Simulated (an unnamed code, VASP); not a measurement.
# Cross-check of CrBr2 between VASP and the unnamed code

Aim: how closely do two programs agree when they are given the same cell, functional and k mesh?

Method: plane waves, with VASP 6.6.1 beside it; single point at PBEsol, single point at LDA and single point at RPBE, in the unnamed code.

## 1. Set-up

The cell holds 3 atoms: 2 Br and 1 Cr. Its edges and angles: a = 4.168 Å, b = 4.168 Å, c = 18.016 Å, α = 90.0°, β = 90.0°, γ = 52.1°. It derives from CrBr2. Kind sheets cut from a layered crystal; sheets 1. Vacuum lies along c.

## 2. VASP: single point, PBEsol

With cell and atoms fixed, the geometry can't cause a difference; cores, projectors, grids and the points listed under the comparison can.

Lines of VASP's logs that name or quote its potential files are left out.

Contents of INCAR:

```
SYSTEM = CrBr2
PREC = Normal
ENCUT = 350
EDIFF = 1E-06
NELM = 120
ISMEAR = 0
SIGMA = 0.05
LREAL = .FALSE.
ALGO = Normal
GGA = PS
NBANDS = 17
ISPIN = 2
MAGMOM = 0 0 3
LMAXMIX = 4
LORBIT = 11
LWAVE = .FALSE.
LCHARG = .FALSE.
KPAR = 4
IDIPOL = 3
LDIPOL = .TRUE.
DIPOL = 0.5 0.5 0.5
LVHAR = .TRUE.
LVACPOTAV = .TRUE.
NEDOS = 1500
```

Contents of POSCAR:

```
CrBr2
1.0
    4.1683699850      0.0000000000      0.0000000000
    2.5597016450      3.2898686630      0.0000000000
    0.0000000000      0.0000000000     18.0160793074
Br Cr
2 1
Direct
    0.5260881120      0.5260881120      0.5837052070
    0.2798100870      0.2798100870      0.4162947930
    0.9029490990      0.9029490990      0.5000000000
```

Contents of KPOINTS:

```
Automatic mesh
0
Gamma
8 8 1
0 0 0
```

Potentials, in the order of the species: Br and Cr (PBE family, release 64).

The run is started by

```bash
> mpirun -np 4 vasp_std
```

Numbers of over 12 decimals in the logs are rounded to 6 here.

The program printed:

```text
[banner, memory and clock lines left out]
running    4 mpi-ranks, on    1 nodes
 distrk:  each k-point on    1 cores,    4 groups
 distr:  one band on    1 cores,    1 groups

 POSCAR found type information on POSCAR BrCr
 POSCAR found :  2 types and       3 ions
|                                                                             |
|               ----> ADVICE to this user running VASP <----                  |
|                                                                             |
|     You enforced a specific xc type in the INCAR file but a different       |
|     [... a line on the potential file left out ...]
|     I HOPE YOU KNOW WHAT YOU ARE DOING!                                     |
|                                                                             |

 LDA part: xc-table for (Slater+PW92), standard interpolation
 POSCAR, INCAR and KPOINTS ok, starting setup
 FFT: planning ... GRIDC
 FFT: planning ... GRID_SOFT
 FFT: planning ... GRID
 WAVECAR not read
 entering main loop
       N       E                     dE             d eps       ncg     rms          rms(c)
DAV:   1     0.141778092920E+03    0.14178E+03   -0.51179E+03  1428   0.618E+02
DAV:   2     0.816113998678E+01   -0.13362E+03   -0.12610E+03  1711   0.172E+02
DAV:   3    -0.148310065697E+02   -0.22992E+02   -0.22481E+02  2073   0.783E+01
DAV:   4    -0.156471109124E+02   -0.81610E+00   -0.81425E+00  1760   0.193E+01
DAV:   5    -0.156724381846E+02   -0.25327E-01   -0.25316E-01  2085   0.307E+00    0.109E+01
DAV:   6    -0.154665190545E+02    0.20592E+00   -0.10125E+01  2074   0.332E+01    0.906E+00
DAV:   7    -0.152251726847E+02    0.24135E+00   -0.76736E-01  1999   0.167E+01    0.454E+00
DAV:   8    -0.151142783536E+02    0.11089E+00   -0.25021E-01  2032   0.417E+00    0.210E+00
DAV:   9    -0.150234535262E+02    0.90825E-01   -0.57790E-02  2077   0.241E+00    0.790E-01
DAV:  10    -0.151358418175E+02   -0.11239E+00   -0.15400E-02  1927   0.819E-01    0.432E-01
DAV:  11    -0.152682513014E+02   -0.13241E+00   -0.39037E-02  1610   0.827E-01    0.321E-01
DAV:  12    -0.153763365677E+02   -0.10809E+00   -0.37995E-02  1752   0.884E-01    0.160E-01
DAV:  13    -0.154346824816E+02   -0.58346E-01   -0.11146E-02  1731   0.402E-01    0.918E-02
DAV:  14    -0.154610150439E+02   -0.26333E-01   -0.43069E-03  1878   0.234E-01    0.365E-02
[...]
DAV:  18    -0.154620436734E+02   -0.18206E-03   -0.13656E-05  1869   0.156E-02    0.283E-03
DAV:  19    -0.154621213698E+02   -0.77696E-04   -0.53799E-06  1824   0.100E-02    0.196E-03
DAV:  20    -0.154621847751E+02   -0.63405E-04   -0.69825E-06  1710   0.982E-03    0.108E-03
DAV:  21    -0.154622091184E+02   -0.24343E-04   -0.18324E-06  1724   0.517E-03    0.644E-04
DAV:  22    -0.154622215170E+02   -0.12399E-04   -0.78463E-07  1490   0.344E-03    0.415E-04
DAV:  23    -0.154622264758E+02   -0.49588E-05   -0.36092E-07  1465   0.250E-03    0.228E-04
DAV:  24    -0.154622279556E+02   -0.14799E-05   -0.13673E-07  1377   0.169E-03    0.168E-04
DAV:  25    -0.154622287228E+02   -0.76711E-06   -0.29396E-08  1603   0.984E-04
|                                                                             |
|           W    W    AA    RRRRR   N    N  II  N    N   GGGG   !!!           |
|           W    W   A  A   R    R  NN   N  II  NN   N  G    G  !!!           |
|           W    W  A    A  R    R  N N  N  II  N N  N  G       !!!           |
|           W WW W  AAAAAA  RRRRR   N  N N  II  N  N N  G  GGG   !            |
|           WW  WW  A    A  R   R   N   NN  II  N   NN  G    G                |
|           W    W  A    A  R    R  N    N  II  N    N   GGGG   !!!           |
|                                                                             |
|     Did not find any points to average over, which means that no vacuum     |
|     field-free region was found. Please increase the size of  your cell     |
|     in the dimension of the dipole correction to obtain accurate            |
|     workfunction values.                                                    |
|                                                                             |

   1 F= -.15462229E+02 E0= -.15462229E+02  d E =-.114905E-10  mag=     4.0000
```

From OUTCAR (step 2):

```text
ion  position               nearest neighbor table
   1  0.526  0.526  0.584-   3 2.55   3 2.55
   2  0.280  0.280  0.416-   3 2.55   3 2.55
   3  0.903  0.903  0.500-   2 2.55   2 2.55   1 2.55   1 2.55

  LATTYP: Found a base centered orthorhombic cell.
 ALAT       =     3.6621099994
 B/A-ratio  =     2.0450882145
 C/A-ratio  =     4.9195898840

 Subroutine GETGRP returns: Found  4 space group operations
 (whereof  2 operations were pure point group operations)

The static configuration has the point symmetry C_1h.
 The point group associated with its full space group is C_2h.

 Found     21 irreducible k-points:

   k-points           NKPTS =     21   k-points in BZ     NKDIM =     21   number of bands    NBANDS=     17

   dimension x,y,z NGX =    20 NGY =   20 NGZ =   84
   dimension x,y,z NGXF=    40 NGYF=   40 NGZF=  168

   ENCUT  =  350.0 eV  25.72 Ry    5.07 a.u.   6.36  6.36 27.48*2*pi/ulx,y,z

   NELECT =      20.0000    total number of electrons

 k-points in reciprocal lattice and weights: Automatic mesh
   0.00000000  0.00000000  0.00000000       0.016
   0.12500000  0.00000000  0.00000000       0.062
   0.25000000  0.00000000  0.00000000       0.062
   0.37500000  0.00000000  0.00000000       0.062
   0.50000000  0.00000000  0.00000000       0.031
   0.12500000  0.12500000  0.00000000       0.031
   0.25000000  0.12500000  0.00000000       0.062
   0.37500000  0.12500000  0.00000000       0.062
   0.50000000  0.12500000  0.00000000       0.062
[...]
-0.37500000  0.37500000  0.00000000       0.031
   0.50000000  0.50000000  0.00000000       0.016

 dipolmoment           0.000000      0.000000      0.000001 electrons x Angstroem

 average (electrostatic) potential at core
       1 -68.8370       2 -68.8371       3 -50.6460

 E-fermi :  -2.4734

 spin component 1
 k-point     1 :       0.0000    0.0000    0.0000
  band No.  band energies     occupation
    ...
      8      -5.0853      1.00000
      9      -4.1559      1.00000
     10      -3.7237      1.00000
     11      -3.6007      1.00000
     12      -2.7485      1.00000
     13      -1.7483      0.00000
     14       0.1953      0.00000
     15       0.9658      0.00000
     16       2.1516      0.00000
     17       2.3031      0.00000

 k-point     2 :       0.1250    0.0000    0.0000
  band No.  band energies     occupation
    ...
      8      -5.3080      1.00000
      9      -3.8767      1.00000
     10      -3.6898      1.00000
     11      -3.4761      1.00000
     12      -2.8546      1.00000
     13      -2.0419      0.00000
     14       0.7110      0.00000
     15       1.4444      0.00000
     16       2.3625      0.00000
     17       2.4943      0.00000

 k-point     3 :       0.2500    0.0000    0.0000
  band No.  band energies     occupation
    ...
      8      -5.4748      1.00000
      9      -3.7301      1.00000
     10      -3.6553      1.00000
     11      -3.3487      1.00000
     12      -2.9481      1.00000
     13      -2.1895      0.00000
     14       1.5745      0.00000
     15       1.8873      0.00000
     16       2.8322      0.00000
     17       2.9391      0.00000

 k-point     4 :       0.3750    0.0000    0.0000
  band No.  band energies     occupation
    ...
      8      -5.6284      1.00000
      9      -3.7882      1.00000
     10      -3.6725      1.00000
     11      -3.4521      1.00000
     12      -2.7871      1.00000
     13      -1.9526      0.00000
     14       1.4271      0.00000
     15       1.6362      0.00000
     16       3.5216      0.00000
     17       3.7439      0.00000

 k-point     5 :       0.5000    0.0000    0.0000
  band No.  band energies     occupation
    ...
      8      -5.6074      1.00000
      9      -3.8587      1.00000
     10      -3.7200      1.00000
     11      -3.4900      1.00000
     12      -2.7047      1.00000
     13      -1.7897      0.00000
     14       1.2101      0.00000
     15       1.4207      0.00000
     16       3.8172      0.00000
     17       4.2854      0.00000

 k-point     6 :       0.1250    0.1250    0.0000
  band No.  band energies     occupation
    ...
      8      -5.1673      1.00000
      9      -4.1599      1.00000
     10      -3.6779      1.00000
     11      -3.3725      1.00000
     12      -2.9300      1.00000
     13      -1.7610      0.00000
     14       0.5187      0.00000
     15       1.5690      0.00000
     16       2.2165      0.00000
     17       2.4573      0.00000

  Total       -1.1951959     -1.6471551     -1.1842390      0.2904413     -0.1584444     -0.3240327
  in kB       -7.7507649    -10.6816899     -7.6797105      1.8834926     -1.0275010     -2.1013302
  external PRESSURE =      -8.7040551 kB  Pullay stress =       0.0000000 kB

  energy-cutoff  :      350.00
  volume of cell :      247.06
      direct lattice vectors                 reciprocal lattice vectors
     4.168369985  0.000000000  0.000000000     0.239901929 -0.186657106  0.000000000
     2.559701645  3.289868663  0.000000000     0.000000000  0.303963502  0.000000000
     0.000000000  0.000000000 18.016079307     0.000000000  0.000000000  0.055505972

 POSITION                                       TOTAL-FORCE (eV/Angst)
 -----------------------------------------------------------------------------------
      3.53956      1.73076     10.51608        -0.107573     -0.052601     -0.376088
      1.88258      0.92054      7.50000         0.107573      0.052601      0.376088
      6.07511      2.97058      9.00804         0.000000      0.000000      0.000000
 -----------------------------------------------------------------------------------
    total drift:                                0.000107      0.000052      0.000076

  FREE ENERGIE OF THE ION-ELECTRON SYSTEM (eV)
  ---------------------------------------------------
  free  energy   TOTEN  =       -15.4622287228 eV

  energy  without entropy=      -15.4622287227  energy(sigma->0) =      -15.46222872

 vacuum level on the upper side and lower side of the slab         2.395         2.394

 total charge
# of ion       s       p       d       tot
------------------------------------------
    1        1.603   3.222   0.020   4.845
    2        1.603   3.222   0.020   4.845
    3        0.283   0.310   4.241   4.833
--------------------------------------------------
tot          3.489   6.754   4.281  14.524

 magnetization (x)
# of ion       s       p       d       tot
------------------------------------------
    1        0.000  -0.039   0.009  -0.029
    2        0.000  -0.039   0.009  -0.029
    3        0.058   0.034   3.662   3.754
--------------------------------------------------
tot          0.059  -0.045   3.681   3.695

[... 6 further parts left out ...]
```

The cell holds one magnetic atom, so no antiferromagnetic order fits into it. LASPH is off, so gradient terms of the non-spherical density inside the spheres are left out; for open d or f shells this can shift gaps and moments. The data set Cr keeps the semicore shell frozen, which is cheaper and a little less accurate.

(Part 1 of 3 ends here.)

[Lines on the potential files, build, host, timing and source positions are cut from VASP's logs without a mark.]

[Logs are printed without paths, hosts, clocks, repeated set-up lines and the standing remarks that a program may print on its own settings, such as how far it seeks lower states.]

[Hosts, paths, dates, database ids (printed as entryN), source tags and the programs' standing remarks are cut or masked in the printed files.]
